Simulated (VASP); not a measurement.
# LaP (Fm-3m) in VASP: a series of runs, part 2 of 2

VASP 6.6.1. The steps go on from the part before.

## Step 4: Single point, PBE (atom 2 (P) moved by [0.0, 0.0, 0.05] A)

File INCAR:

```
SYSTEM = LaP
  ALGO = Normal
  EDIFF = 1E-6
  ENCUT = 520
  GGA = PE
  ISIF = 2
  ISMEAR = -1
  LASPH = .TRUE.
  LCHARG = .TRUE.
  LELF = .TRUE.
  LREAL = .FALSE.
  LVHAR = .TRUE.
  LWAVE = .FALSE.
  NBANDS = 15
  NELM = 100
  PREC = Accurate
  SIGMA = 0.05
```

File KPOINTS:

```
k-points
0
G
  10 10 10
  0 0 0
```

File POSCAR:

```
LaP
1.0
    0.0000000000      3.0125000000      3.0125000000
    3.0125000000      0.0000000000      3.0125000000
    3.0125000000      3.0125000000      0.0000000000
La P
1 1
Direct
    0.0000000000      0.0000000000      0.0000000000
    0.5082987552      0.5082987552      0.4917012448
```

Potentials or basis: VASP PAW PBE potentials, release 64 (La, P).

Started as:

```bash
$ cat potpaw_PBE.64/La/POTCAR potpaw_PBE.64/P/POTCAR > POTCAR
$ mpirun -np 1 vasp_std > vasp.out
```

OUTCAR:

```text
SYSTEM = LaP
   EDIFF = 1E-6
   ENCUT = 520
   GGA = PE
   ISIF = 2
   ISMEAR = -1
   LASPH = .TRUE.
   LREAL = .FALSE.
   NELM = 100
   PREC = Accurate

 ion  position               nearest neighbor table
   1  0.000  0.000  0.000-   2 2.96   2 3.01   2 3.01   2 3.01   2 3.01   2 3.06
   2  0.508  0.508  0.492-   1 2.96   1 3.01   1 3.01   1 3.01   1 3.01   1 3.06

  LATTYP: Found a face centered cubic cell.
 ALAT       =     6.0250000000

  Lattice vectors:

 A1 = (   0.0000000000,   3.0125000000,   3.0125000000)
 A2 = (   3.0125000000,   0.0000000000,   3.0125000000)
 A3 = (   3.0125000000,   3.0125000000,   0.0000000000)

Analysis of symmetry for initial positions (statically):
=====================================================================
 Subroutine PRICEL returns:
 Original cell was already a primitive cell.

 Routine SETGRP: Setting up the symmetry group for a
 face centered cubic supercell.

 Subroutine GETGRP returns: Found  8 space group operations
 (whereof  8 operations were pure point group operations)
 out of a pool of 48 trial point group operations.

The static configuration has the point symmetry C_4v.

Analysis of symmetry for dynamics (positions and initial velocities):
=====================================================================
 Subroutine PRICEL returns:
 Original cell was already a primitive cell.

 Routine SETGRP: Setting up the symmetry group for a
 face centered cubic supercell.

 Subroutine GETGRP returns: Found  8 space group operations
 (whereof  8 operations were pure point group operations)
 out of a pool of 48 trial point group operations.

The dynamic configuration has the point symmetry C_4v.

 Subroutine INISYM returns: Found  8 space group operations
 (whereof  8 operations are pure point group operations),
 and found     1 'primitive' translations

----------------------------------------------------------------------------------------

                                     Primitive cell

  volume of cell :      54.6778

  direct lattice vectors                    reciprocal lattice vectors
     0.000000000  3.012500000  3.012500000    -0.165975104  0.165975104  0.165975104
     3.012500000  0.000000000  3.012500000     0.165975104 -0.165975104  0.165975104
     3.012500000  3.012500000  0.000000000     0.165975104  0.165975104 -0.165975104

  length of vectors
     4.260318357  4.260318357  4.260318357     0.287477312  0.287477312  0.287477312

  position of ions in fractional coordinates (direct lattice)
     0.000000000  0.000000000  0.000000000
     0.508298755  0.508298755  0.491701245

  ion indices of the primitive-cell ions
   primitive index   ion index
                 1           1
                 2           2

----------------------------------------------------------------------------------------

 KPOINTS: k-points

Automatic generation of k-mesh.
 Grid dimensions read from file:
 generate k-points for:   10   10   10

 Generating k-lattice:

  Cartesian coordinates                     Fractional coordinates (reciprocal lattice)
    -0.016597510  0.016597510  0.016597510     0.100000000  0.000000000  0.000000000
     0.016597510 -0.016597510  0.016597510     0.000000000  0.100000000  0.000000000
[... 41 lines left out ...]
   number of dos      NEDOS =    301   number of ions     NIONS =      2
   total plane-waves  NPLWV =  32768
   dimension x,y,z NGX =    32 NGY =   32 NGZ =   32
   dimension x,y,z NGXF=    64 NGYF=   64 NGZF=   64
   ions per type =               1   1
   NGX,Y,Z   is equivalent  to a cutoff of  12.49, 12.49, 12.49 a.u.
   NGXF,Y,Z  is equivalent  to a cutoff of  24.97, 24.97, 24.97 a.u.
 SYSTEM =  LaP
   PREC   = accura    normal or accurate (medium, high low for compatibility)
   ISTART =      0    job   : 0-new  1-cont  2-samecut
   ICHARG =      2    charge: 1-file 2-atom 10-const
   ISPIN  =      1    spin polarized calculation?
   LNONCOLLINEAR =      F non collinear calculations
   LSORBIT =      F    spin-orbit coupling
   LASPH  =      T    aspherical Exc in radial PAW
   ENCUT  =  520.0 eV  38.22 Ry    6.18 a.u.   7.92  7.92  7.92*2*pi/ulx,y,z
   NELM   =    100;   NELMIN=  2; NELMDL= -5     # of ELM steps
   EDIFF  = 0.1E-05   stopping-criterion for ELM
   LREAL  =      F    real-space projection
   EDIFFG = 0.1E-04   stopping-criterion for IOM
   NSW    =      0    number of steps for IOM
   IBRION =     -1    ionic relax: 0-MD 1-quasi-New 2-CG
   NFREE  =      0    steps in history (QN), initial steepest desc. (CG)
   ISIF   =      2    stress and relaxation
   ISYM   =      2    0-nonsym 1-usesym 2-fastsym
   POTIM  = 0.5000    time-step for ionic-motion
   TEBEG  =    0.0;   TEEND  =   0.0 temperature during run
   PSTRESS=    0.0 pullay stress
   NELECT =      16.0000    total number of electrons
   NUPDOWN=      -1.0000    fix difference up-down
   EMIN   =  10.00;   EMAX   =-10.00  energy-range for DOS
   EFERMI =   0.00;   METHOD = LEGACY
   ISMEAR =    -1;   SIGMA  =   0.05  broadening in eV -4-tet -1-fermi 0-gaus
   EFERMI_NEDOS =   21; number of points for ismear=-14 and -15
   IALGO  =     38    algorithm
   IMIX   =      4    mixing-type and parameters
     AMIX     =   0.40;   BMIX     =  1.00
     AMIX_MAG =   1.60;   BMIX_MAG =  1.00
  volume/ion in A,a.u.               =      27.34       184.49
  Fermi-wavevector in a.u.,A,eV,Ry     =   1.086870  2.053887 16.072390  1.181287
  Thomas-Fermi vector in A             =   2.223017
   LORBIT       =      0    0 simple, 1 ext, 2 COOP (PROOUT), +10 PAW based schemes
   GGA     = PE    functional components
   LHFCALC =     F    Hartree Fock is set to
   AEXX    =    0.0000 exact exchange contribution
   IVDW    =     0    specifies the selected vdW correction
   LEPSILON=     F    determine dielectric tensor
   LRPA    =     F    only Hartree local field effects (RPA)
 non-spin polarized calculation
  energy-cutoff  :      520.00
  volume of cell :       54.68
 maximum number of plane-waves:      1488
   NGX = 15   NGY = 15   NGZ = 15

 number of electron      15.9999998 magnetization

 Free energy of the ion-electron system (eV)
  ---------------------------------------------------
  ext. energy  EPLUGINS =         0.00000000
  ---------------------------------------------------
  free energy    TOTEN  =       -13.44696606 eV

  energy without entropy =      -13.44558174  energy(sigma->0) =      -13.44627390

 E-fermi :   6.5178     XC(G=0):  -9.7017

 val. band max:        6.5040587642   @ k =   0.4000   0.4000   0.0000
 cond. band min:       6.5310081862   @ k =   0.0000   0.5000   0.5000
 fundamental gap:      0.0269494221
 Fermi energy:         6.5178034127

 k-point     1 :       0.0000    0.0000    0.0000
  band No.  band energies     occupation
      1     -25.2972      2.00000
      2      -8.8204      2.00000
      3      -8.8185      2.00000
      4      -8.8185      2.00000
      5      -2.6987      2.00000
      6       6.5501      0.68775
      7       6.5501      0.68775
      8       6.5513      0.67681
      9       8.2652      0.00000
     10       8.2730      0.00000
     11       8.2730      0.00000
     12       9.1095      0.00000
     13       9.1151      0.00000
     14       9.1385      0.00000
[... 401 lines left out ...]
      2      -8.9866      2.00000
      3      -8.8578      2.00000
      4      -8.8217      2.00000
      5      -2.3664      2.00000
      6       5.4541      2.00000
      7       5.8003      2.00000
      8       6.2172      1.99511
      9       8.2455      0.00000
     10       8.4553      0.00000
     11       8.8210      0.00000
     12       9.2811      0.00000
     13       9.4051      0.00000
     14       9.4573      0.00000
     15       9.7066      0.00000

 [... further k-points ...]

------------------------ aborting loop because EDIFF is reached ----------------------------------------

  FORCE on cell =-STRESS in cart. coord.  units (eV):
  Direction    XX          YY          ZZ          XY          YZ          ZX
  --------------------------------------------------------------------------------------
  -------------------------------------------------------------------------------------
  Total        0.2913907      0.2913907      0.3655703      0.0000000      0.0000000      0.0000000
  in kB        8.5383731      8.5383731     10.7119953      0.0000000      0.0000000      0.0000000
  external PRESSURE =       9.2629138 kB  Pullay stress =       0.0000000 kB

 VOLUME and BASIS-vectors are now :
 -----------------------------------------------------------------------------
  energy-cutoff  :      520.00
  volume of cell :       54.68
      direct lattice vectors                 reciprocal lattice vectors
     0.000000000  3.012500000  3.012500000    -0.165975104  0.165975104  0.165975104
     3.012500000  0.000000000  3.012500000     0.165975104 -0.165975104  0.165975104
     3.012500000  3.012500000  0.000000000     0.165975104  0.165975104 -0.165975104

 POSITION                                       TOTAL-FORCE (eV/Angst)
 -----------------------------------------------------------------------------------
      0.00000      0.00000      0.00000         0.000000      0.000000      0.121435
      3.01250      3.01250      3.06250         0.000000      0.000000     -0.121435
 -----------------------------------------------------------------------------------
    total drift:                                0.000000      0.000000      0.000097

  FREE ENERGIE OF THE ION-ELECTRON SYSTEM (eV)
  ---------------------------------------------------
  free  energy   TOTEN  =       -13.4469660585 eV

  energy  without entropy=      -13.4455817427  energy(sigma->0) =      -13.44627390
```

It took 65 s on 1 thread of AMD EPYC 7R13 (Zen 3), shared host; peak memory 0.23 GiB.

What came out:

| Item | Value |
| --- | --- |
| Free energy | -13.4470 eV |
| Pressure | 0.9 GPa |
| Largest force | 0.121 eV/Å |
| Band gap on the k mesh | none (metal or under the smearing width) |

Forces on the atoms (eV/Å):
```
La   0.000  0.000  0.121
P    0.000  0.000 -0.121
```

Spin-orbit coupling is left out, which matters for the levels of La.

## Step 5: The runs side by side

| cell | gap on the mesh (eV) | pressure (GPa) |
| --- | --- | --- |
| z stretched by +1 % at fixed volume | none | 0.9 |
| as given | none | 0.9 |
| atom 2 (P) moved by [0.0, 0.0, 0.05] A | none | 0.9 |

Alike in all rows: task single point; level PBE; potentials or basis VASP PAW PBE potentials, release 64 (La, P); no spin polarisation; k mesh 10 × 10 × 10; cutoff (eV) 520; smearing fermi-dirac 0.05 eV.

Absolute energies hang on the potentials; compare differences alone.
